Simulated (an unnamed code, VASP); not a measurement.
# Cross-check of CuF2 (CuF2 monolayer) between VASP and the unnamed code, part 2 of 3

Wanted: the spread between two codes on one cell, functional and k mesh. The cell is taken from a series of runs on this material, whose earlier steps may have relaxed, scaled, displaced or heated it; both programs get it as it stands.

VASP 6.6.1 and the unnamed code.

So far: Set-up; the unnamed code: single point, LDA, DFT+U, pair 1.

## Step 3: VASP: single point, LDA, DFT+U, pair 1

Level of this step: LDA, DFT+U (Cu d 7.5 eV), spin-polarised from a ferrimagnetic start; plane waves and PAW (Cu, F) (VASP).

The same cell, functional (in two slightly different forms), mesh and smearing now go to VASP, with its own data sets.

Lines of VASP's logs that name or quote its potential files are left out.

INCAR reads:

```
SYSTEM = CuF2
PREC = Accurate
ENCUT = 520
EDIFF = 1E-06
NELM = 200
ISMEAR = -1
SIGMA = 0.05
LREAL = .FALSE.
ALGO = Normal
GGA = PW92
NBANDS = 52
ISPIN = 2
MAGMOM = 0.76 0.76 -0.72 0 0.08 0 0.08 0 0
LDAU = .TRUE.
LDAUTYPE = 2
LDAUL = 2 -1
LDAUU = 7.5 0
LDAUJ = 0 0
LDAUPRINT = 1
LASPH = .TRUE.
LMAXMIX = 4
LORBIT = 11
LWAVE = .FALSE.
LCHARG = .FALSE.
ISIF = 2
GGA_COMPAT = .FALSE.
KPAR = 2
```

POSCAR reads:

```
CuF2
1.0
    3.7327980000      3.7327980000      0.0000000000
    0.0000000000     11.1983940000      0.0000000000
    0.0000000000      0.0000000000     15.0000000000
Cu F
3 6
Direct
    0.0000000000      0.0000000000      0.5000000000
    0.0000000000      0.3333333333      0.5000000000
    0.0000000000      0.6666666667      0.5000000000
    0.5000000000      0.8333333333      0.5000000000
    0.5000000000      0.1666666667      0.5000000000
    0.5000000000      0.5000000000      0.5000000000
    0.0000000000      0.1666666667      0.5000000000
    0.0000000000      0.5000000000      0.5000000000
    0.0000000000      0.8333333333      0.5000000000
```

KPOINTS reads:

```
Automatic mesh
0
Gamma
9 6 1
0 0 0
```

PAW data sets: Cu and F (LDA family, release 64).

On the command line:

```console
> mpirun -np 2 vasp_std
```

Numbers of over 12 decimals in the logs are rounded to 6 here.

Log:

```text
[banner, memory and clock lines left out]
running    2 mpi-ranks, on    1 nodes
 distrk:  each k-point on    1 cores,    2 groups
 distr:  one band on    1 cores,    1 groups

 POSCAR found type information on POSCAR CuF
 POSCAR found :  2 types and       9 ions
|                                                                             |
|               ----> ADVICE to this user running VASP <----                  |
|                                                                             |
|     You enforced a specific xc type in the INCAR file but a different       |
|     [... a line on the potential file left out ...]
|     I HOPE YOU KNOW WHAT YOU ARE DOING!                                     |
|                                                                             |

 LDA part: xc-table for (Slater(with rela. corr.)+PW92), standard interpolation
 POSCAR, INCAR and KPOINTS ok, starting setup
 FFT: planning ... GRIDC
 FFT: planning ... GRID_SOFT
 FFT: planning ... GRID
 WAVECAR not read
 entering main loop
       N       E                     dE             d eps       ncg     rms          rms(c)
DAV:   1     0.832715552182E+03    0.83272E+03   -0.28512E+04  4160   0.118E+03
DAV:   2     0.137084191160E+03   -0.69563E+03   -0.64062E+03  5316   0.310E+02
DAV:   3    -0.288079064937E+02   -0.16589E+03   -0.16303E+03  5364   0.180E+02
DAV:   4    -0.381175515085E+02   -0.93096E+01   -0.92911E+01  5592   0.603E+01
DAV:   5    -0.382684970372E+02   -0.15095E+00   -0.15089E+00  5852   0.757E+00    0.169E+01
DAV:   6    -0.339797434041E+02    0.42888E+01   -0.44144E+01  6932   0.114E+02    0.562E+00
DAV:   7    -0.348295791180E+02   -0.84984E+00   -0.81565E+00  6340   0.299E+01    0.446E+00
DAV:   8    -0.348210172494E+02    0.85619E-02   -0.13776E+00  6264   0.217E+01    0.271E+00
DAV:   9    -0.348319074767E+02   -0.10890E-01   -0.28911E-01  6516   0.161E+01    0.127E+00
DAV:  10    -0.348228964681E+02    0.90110E-02   -0.16250E-01  6676   0.778E+00    0.376E-01
DAV:  11    -0.348284492298E+02   -0.55528E-02   -0.46414E-02  5568   0.172E+00    0.201E-01
DAV:  12    -0.348306717683E+02   -0.22225E-02   -0.14300E-03  5820   0.799E-01    0.130E-01
DAV:  13    -0.348321665443E+02   -0.14948E-02   -0.12377E-03  5700   0.415E-01    0.484E-02
DAV:  14    -0.348332388867E+02   -0.10723E-02   -0.53453E-04  5816   0.313E-01    0.532E-02
[...]
DAV:  21    -0.348363002299E+02   -0.87268E-04   -0.44680E-06  4904   0.260E-02    0.393E-03
DAV:  22    -0.348363792219E+02   -0.78992E-04   -0.39197E-06  3840   0.218E-02    0.170E-03
DAV:  23    -0.348364032701E+02   -0.24048E-04   -0.99869E-07  3412   0.745E-03    0.187E-03
DAV:  24    -0.348364083890E+02   -0.51189E-05   -0.29068E-07  3232   0.639E-03    0.774E-04
DAV:  25    -0.348364114616E+02   -0.30726E-05   -0.24471E-07  3096   0.356E-03    0.401E-04
DAV:  26    -0.348364132053E+02   -0.17437E-05   -0.10208E-07  3072   0.404E-03    0.272E-04
DAV:  27    -0.348364143466E+02   -0.11413E-05   -0.66538E-08  2944   0.160E-03    0.116E-04
DAV:  28    -0.348364144852E+02   -0.13857E-06   -0.25220E-08  3304   0.124E-03
   1 F= -.34836414E+02 E0= -.34836414E+02  d E =-.420774E-10  mag=     1.0000
```

Hardware: 2 MPI ranks of AMD EPYC 7R13 (Zen 3), shared host.

From OUTCAR (step 3):

```text
ion  position               nearest neighbor table
   1  0.000  0.000  0.500-   4 1.87   5 1.87   9 1.87   7 1.87
   2  0.000  0.333  0.500-   7 1.87   5 1.87   6 1.87   8 1.87
   3  0.000  0.667  0.500-   9 1.87   6 1.87   4 1.87   8 1.87
   4  0.500  0.833  0.500-   3 1.87   1 1.87
   5  0.500  0.167  0.500-   1 1.87   2 1.87
   6  0.500  0.500  0.500-   2 1.87   3 1.87
   7  0.000  0.167  0.500-   2 1.87   1 1.87
   8  0.000  0.500  0.500-   2 1.87   3 1.87
   9  0.000  0.833  0.500-   3 1.87   1 1.87

  LATTYP: Found a base centered orthorhombic cell.
 ALAT       =     5.2789735572
 B/A-ratio  =     3.0000000000
 C/A-ratio  =     2.8414614768

 Subroutine GETGRP returns: Found  8 space group operations
 (whereof  8 operations were pure point group operations)

The static configuration has the point symmetry D_2h.

 Found     20 irreducible k-points:

   k-points           NKPTS =     20   k-points in BZ     NKDIM =     20   number of bands    NBANDS=     52

   dimension x,y,z NGX =    40 NGY =   84 NGZ =  112
   dimension x,y,z NGXF=    80 NGYF=  168 NGZF=  224

   ENCUT  =  520.0 eV  38.22 Ry    6.18 a.u.   9.82 20.82 27.89*2*pi/ulx,y,z

   NELECT =      75.0000    total number of electrons

 k-points in reciprocal lattice and weights: Automatic mesh
   0.00000000  0.00000000  0.00000000       0.019
   0.11111111  0.00000000  0.00000000       0.074
   0.22222222  0.00000000  0.00000000       0.074
   0.33333333  0.00000000  0.00000000       0.037
   0.44444444  0.00000000  0.00000000       0.074
   0.00000000  0.16666667  0.00000000       0.037
   0.11111111  0.16666667  0.00000000       0.037
   0.22222222  0.16666667  0.00000000       0.074
   0.33333333  0.16666667  0.00000000       0.074
[...]
0.00000000  0.50000000  0.00000000       0.019
   0.33333333  0.50000000  0.00000000       0.037

atom =   1  type =  1  l = 2

 onsite density matrix

spin component  1

  0.9920  0.0000 -0.0000  0.0000  0.0000
  0.0000  0.9839  0.0000  0.0000  0.0000
 -0.0000  0.0000  0.9755  0.0000  0.0000
  0.0000  0.0000  0.0000  0.9839  0.0000
  0.0000  0.0000  0.0000  0.0000  1.0410

spin component  2

  0.9914  0.0000 -0.0000  0.0000  0.0000
  0.0000  0.9830  0.0000  0.0000  0.0000
 -0.0000  0.0000  0.9721  0.0000  0.0000
  0.0000  0.0000  0.0000  0.9830  0.0000
  0.0000  0.0000  0.0000  0.0000  0.2249

 occupancies and eigenvectors

  o =  0.2249  v =  0.0000  0.0000  0.0000  0.0000  0.0000  0.0000  0.0000  0.0000 -0.0000 -1.0000      0.0000  0.0000  0.0000  0.0000  0.0000  0.0000  0.0000  0.0000  0.0000  0.0000
  o =  0.9721  v =  0.0000  0.0000  0.0000  0.0000  0.0000 -0.0001  0.0000 -1.0000  0.0000  0.0000      0.0000  0.0000  0.0000  0.0000  0.0000  0.0000  0.0000  0.0000  0.0000  0.0000
  o =  0.9755  v = -0.0000  0.0000 -1.0000  0.0000  0.0000  0.0000  0.0000  0.0000  0.0000  0.0000      0.0000  0.0000  0.0000  0.0000  0.0000  0.0000  0.0000  0.0000  0.0000  0.0000
  o =  0.9830  v =  0.0000  0.0000  0.0000  0.0000  0.0000  0.0000 -0.7071  0.0000  0.7071 -0.0000      0.0000  0.0000  0.0000  0.0000  0.0000  0.0000  0.0000  0.0000  0.0000  0.0000
  o =  0.9830  v =  0.0000  0.0000  0.0000  0.0000  0.0000  0.0000 -0.7071  0.0000 -0.7071 -0.0000      0.0000  0.0000  0.0000  0.0000  0.0000  0.0000  0.0000  0.0000  0.0000  0.0000
  o =  0.9839  v =  0.0000 -0.7071  0.0000  0.7071  0.0000  0.0000  0.0000  0.0000  0.0000  0.0000      0.0000  0.0000  0.0000  0.0000  0.0000  0.0000  0.0000  0.0000  0.0000  0.0000
  o =  0.9839  v =  0.0000 -0.7071  0.0000 -0.7071  0.0000  0.0000  0.0000  0.0000  0.0000  0.0000      0.0000  0.0000  0.0000  0.0000  0.0000  0.0000  0.0000  0.0000  0.0000  0.0000
  o =  0.9914  v =  0.0000  0.0000  0.0000  0.0000  0.0000 -1.0000  0.0000  0.0001  0.0000  0.0000      0.0000  0.0000  0.0000  0.0000  0.0000  0.0000  0.0000  0.0000  0.0000  0.0000
  o =  0.9920  v = -1.0000  0.0000  0.0000  0.0000  0.0000  0.0000  0.0000  0.0000  0.0000  0.0000      0.0000  0.0000  0.0000  0.0000  0.0000  0.0000  0.0000  0.0000  0.0000  0.0000
  o =  1.0410  v =  0.0000  0.0000  0.0000  0.0000 -1.0000  0.0000  0.0000  0.0000  0.0000  0.0000      0.0000  0.0000  0.0000  0.0000  0.0000  0.0000  0.0000  0.0000  0.0000  0.0000

atom =   2  type =  1  l = 2

 onsite density matrix

spin component  1

  0.9920  0.0000 -0.0000  0.0000  0.0000
  0.0000  0.9839  0.0000  0.0000  0.0000
 -0.0000  0.0000  0.9755  0.0000 -0.0000
  0.0000  0.0000  0.0000  0.9839  0.0000
  0.0000  0.0000 -0.0000  0.0000  1.0410

spin component  2

  0.9914  0.0000 -0.0000  0.0000  0.0000
[...]
o =  0.9828  v = -0.0000 -0.7071  0.0000  0.7071 -0.0000  0.0000  0.0000  0.0000  0.0000  0.0000      0.0000  0.0000  0.0000  0.0000  0.0000  0.0000  0.0000  0.0000  0.0000  0.0000
  o =  0.9838  v =  0.0000  0.0000  0.0000  0.0000  0.0000 -0.0000 -0.7071  0.0000 -0.7071  0.0000      0.0000  0.0000  0.0000  0.0000  0.0000  0.0000  0.0000  0.0000  0.0000  0.0000
  o =  0.9838  v =  0.0000  0.0000  0.0000  0.0000  0.0000  0.0000  0.7071 -0.0000 -0.7071  0.0000      0.0000  0.0000  0.0000  0.0000  0.0000  0.0000  0.0000  0.0000  0.0000  0.0000
  o =  0.9912  v = -1.0000  0.0000 -0.0001  0.0000 -0.0000  0.0000  0.0000  0.0000  0.0000  0.0000      0.0000  0.0000  0.0000  0.0000  0.0000  0.0000  0.0000  0.0000  0.0000  0.0000
  o =  0.9919  v =  0.0000  0.0000  0.0000  0.0000  0.0000 -1.0000  0.0000 -0.0003  0.0000 -0.0000      0.0000  0.0000  0.0000  0.0000  0.0000  0.0000  0.0000  0.0000  0.0000  0.0000
  o =  1.0361  v =  0.0000  0.0000  0.0000  0.0000  0.0000 -0.0000 -0.0000  0.0000  0.0000  1.0000      0.0000  0.0000  0.0000  0.0000  0.0000  0.0000  0.0000  0.0000  0.0000  0.0000

 average (electrostatic) potential at core
       1 -76.8787       2 -76.8787       3 -76.7881       4 -83.0795       5 -82.9956
       6 -83.0795       7 -82.9956       8 -83.0795       9 -83.0795

 E-fermi :  -5.5834

 spin component 1
 k-point     1 :       0.0000    0.0000    0.0000
  band No.  band energies     occupation
    ...
     34      -7.4766      1.00000
     35      -7.4628      1.00000
     36      -7.2064      1.00000
     37      -7.0329      1.00000
     38      -6.7054      1.00000
     39      -3.0649      0.00000
     40      -1.4441      0.00000
     41       0.6136      0.00000
     42       1.3092      0.00000
     43       1.4178      0.00000
    ...

 k-point     2 :       0.1111    0.0000    0.0000
  band No.  band energies     occupation
    ...
     34      -7.4587      1.00000
     35      -7.4446      1.00000
     36      -7.3435      1.00000
     37      -6.9487      1.00000
     38      -6.8331      1.00000
     39      -3.1012      0.00000
     40      -1.2252      0.00000
     41       0.7115      0.00000
     42       0.7690      0.00000
     43       1.4472      0.00000
    ...

 k-point     3 :       0.2222    0.0000    0.0000
  band No.  band energies     occupation
    ...
     34      -7.4477      1.00000
     35      -7.4329      1.00000
     36      -7.4070      1.00000
     37      -7.1567      1.00000
     38      -6.8988      1.00000
     39      -3.2080      0.00000
     40      -0.6211      0.00000
     41       0.3599      0.00000
     42       0.9962      0.00000
     43       1.5031      0.00000
    ...

 k-point     4 :       0.3333    0.0000    0.0000
  band No.  band energies     occupation
    ...
     34      -7.5343      1.00000
     35      -7.4801      1.00000
     36      -7.3913      1.00000
     37      -7.3344      1.00000
     38      -6.9676      1.00000
     39      -3.3542      0.00000
     40       0.2072      0.00000
     41       0.2418      0.00000
     42       1.4275      0.00000
     43       1.4331      0.00000
    ...

 k-point     5 :       0.4444    0.0000    0.0000
  band No.  band energies     occupation
    ...
     34      -7.5072      1.00000
     35      -7.4688      1.00000
     36      -7.3441      1.00000
     37      -7.2687      1.00000
     38      -7.0928      1.00000
     39      -3.4680      0.00000
     40       0.3568      0.00000
     41       0.7703      0.00000
     42       1.0665      0.00000
     43       1.5031      0.00000
    ...

 k-point     6 :       0.0000    0.1667    0.0000
  band No.  band energies     occupation
    ...
     34      -7.4542      1.00000
     35      -7.4505      1.00000
     36      -7.3430      1.00000
     37      -6.9167      1.00000
     38      -6.7463      1.00000
     39      -3.0456      0.00000
     40      -1.3344      0.00000
     41       0.6627      0.00000
     42       0.6959      0.00000
     43       1.3784      0.00000
    ...

  Total       -8.4780677     -8.4780677     -0.2481524      0.0065343      0.0000000      0.0000000
  in kB      -21.6633676    -21.6633676     -0.6340851      0.0166967      0.0000000      0.0000000
  external PRESSURE =     -14.6536068 kB  Pullay stress =       0.0000000 kB

  energy-cutoff  :      520.00
  volume of cell :      627.02
      direct lattice vectors                 reciprocal lattice vectors
     3.732798000  3.732798000  0.000000000     0.267895557  0.000000000  0.000000000
     0.000000000 11.198394000  0.000000000    -0.089298519  0.089298519  0.000000000
     0.000000000  0.000000000 15.000000000     0.000000000  0.000000000  0.066666667

 POSITION                                       TOTAL-FORCE (eV/Angst)
 -----------------------------------------------------------------------------------
      0.00000      0.00000      7.50000         0.045666     -0.045666      0.000000
      0.00000      3.73280      7.50000        -0.045666      0.045666      0.000000
      0.00000      7.46560      7.50000         0.000000      0.000000      0.000000
      1.86640     11.19839      7.50000         0.003409     -0.006166      0.000000
      1.86640      3.73280      7.50000         0.000000      0.000000      0.000000
      1.86640      7.46560      7.50000        -0.003409      0.006166      0.000000
      0.00000      1.86640      7.50000         0.000000      0.000000      0.000000
      0.00000      5.59920      7.50000        -0.006166      0.003409      0.000000
      0.00000      9.33199      7.50000         0.006166     -0.003409      0.000000
 -----------------------------------------------------------------------------------
    total drift:                                0.000000     -0.000000      0.000000

  FREE ENERGIE OF THE ION-ELECTRON SYSTEM (eV)
  ---------------------------------------------------
  free  energy   TOTEN  =       -34.8364144852 eV

  energy  without entropy=      -34.8364144851  energy(sigma->0) =      -34.83641449

 total charge
# of ion       s       p       d       tot
------------------------------------------
    1        0.323   0.368   9.109   9.801
    2        0.323   0.368   9.109   9.801
    3        0.321   0.367   9.122   9.810
    4        1.720   4.349   0.000   6.070
    5        1.719   4.355   0.000   6.074
    6        1.720   4.349   0.000   6.070
    7        1.719   4.355   0.000   6.074
    8        1.720   4.349   0.000   6.070
    9        1.720   4.349   0.000   6.070
--------------------------------------------------
tot         11.287  27.209  27.341  65.837

 magnetization (x)
# of ion       s       p       d       tot
------------------------------------------
    1        0.000   0.001   0.821   0.823
    2        0.000   0.001   0.821   0.823
    3        0.010   0.006  -0.797  -0.781
    4        0.000   0.002   0.000   0.002
    5        0.005   0.060   0.000   0.065
    6        0.000   0.002   0.000   0.002
    7        0.005   0.060   0.000   0.065
    8        0.000   0.002   0.000   0.002
    9        0.000   0.002   0.000   0.002
--------------------------------------------------
tot          0.020   0.136   0.846   1.002

[... 6 further parts left out ...]
```

## Step 4: Comparison

Known differences besides the potentials themselves: VASP starts from the moments at which the unnamed code ended; U acts on the PAW sphere in VASP and on atomic orbitals in the unnamed code, so only states and trends compare; the data sets hold 99 valence electrons in the unnamed code (on its default PAW (the set named soft_2) files) and 75 in VASP; the cutoff is 420 eV in the unnamed code and 520 eV in VASP; VASP's log shows a relativistic correction to its local exchange, the unnamed code's none; site moments are counted in spheres of each program's own size. Total energies have different zeros and are not compared.

Both answers:

| quantity | unnamed code | VASP | difference |
| --- | --- | --- | --- |
| gap on the k mesh (eV) | 2.114 | 2.879 | -0.765 |
| total moment (μB) | 1.00 | 1.00 | 0.00 |
| moment on Cu1 (μB) | 0.76 | 0.82 | -0.06 |
| moment on Cu2 (μB) | 0.76 | 0.82 | -0.06 |
| moment on Cu3 (μB) | -0.72 | -0.78 | +0.06 |
| moment on F5 (μB) | 0.08 | 0.07 | +0.01 |
| moment on F7 (μB) | 0.08 | 0.07 | +0.01 |

A gap on the mesh is an upper bound, since the band edges may lie between its points. Where the cell holds vacuum, a pressure given here is an average over it and none of the material.

[end of part 2 of 3]

[Lines on the potential files, build, host, timing and source positions are cut from VASP's logs without a mark.]

[Logs are printed without paths, hosts, clocks, repeated set-up lines and the standing remarks that a program may print on its own settings, such as how far it seeks lower states.]

[Hosts, paths, dates, database ids (printed as entryN), source tags and the programs' standing remarks are cut or masked in the printed files.]

[VASP runs that did not converge can be left out without a line of their own.]
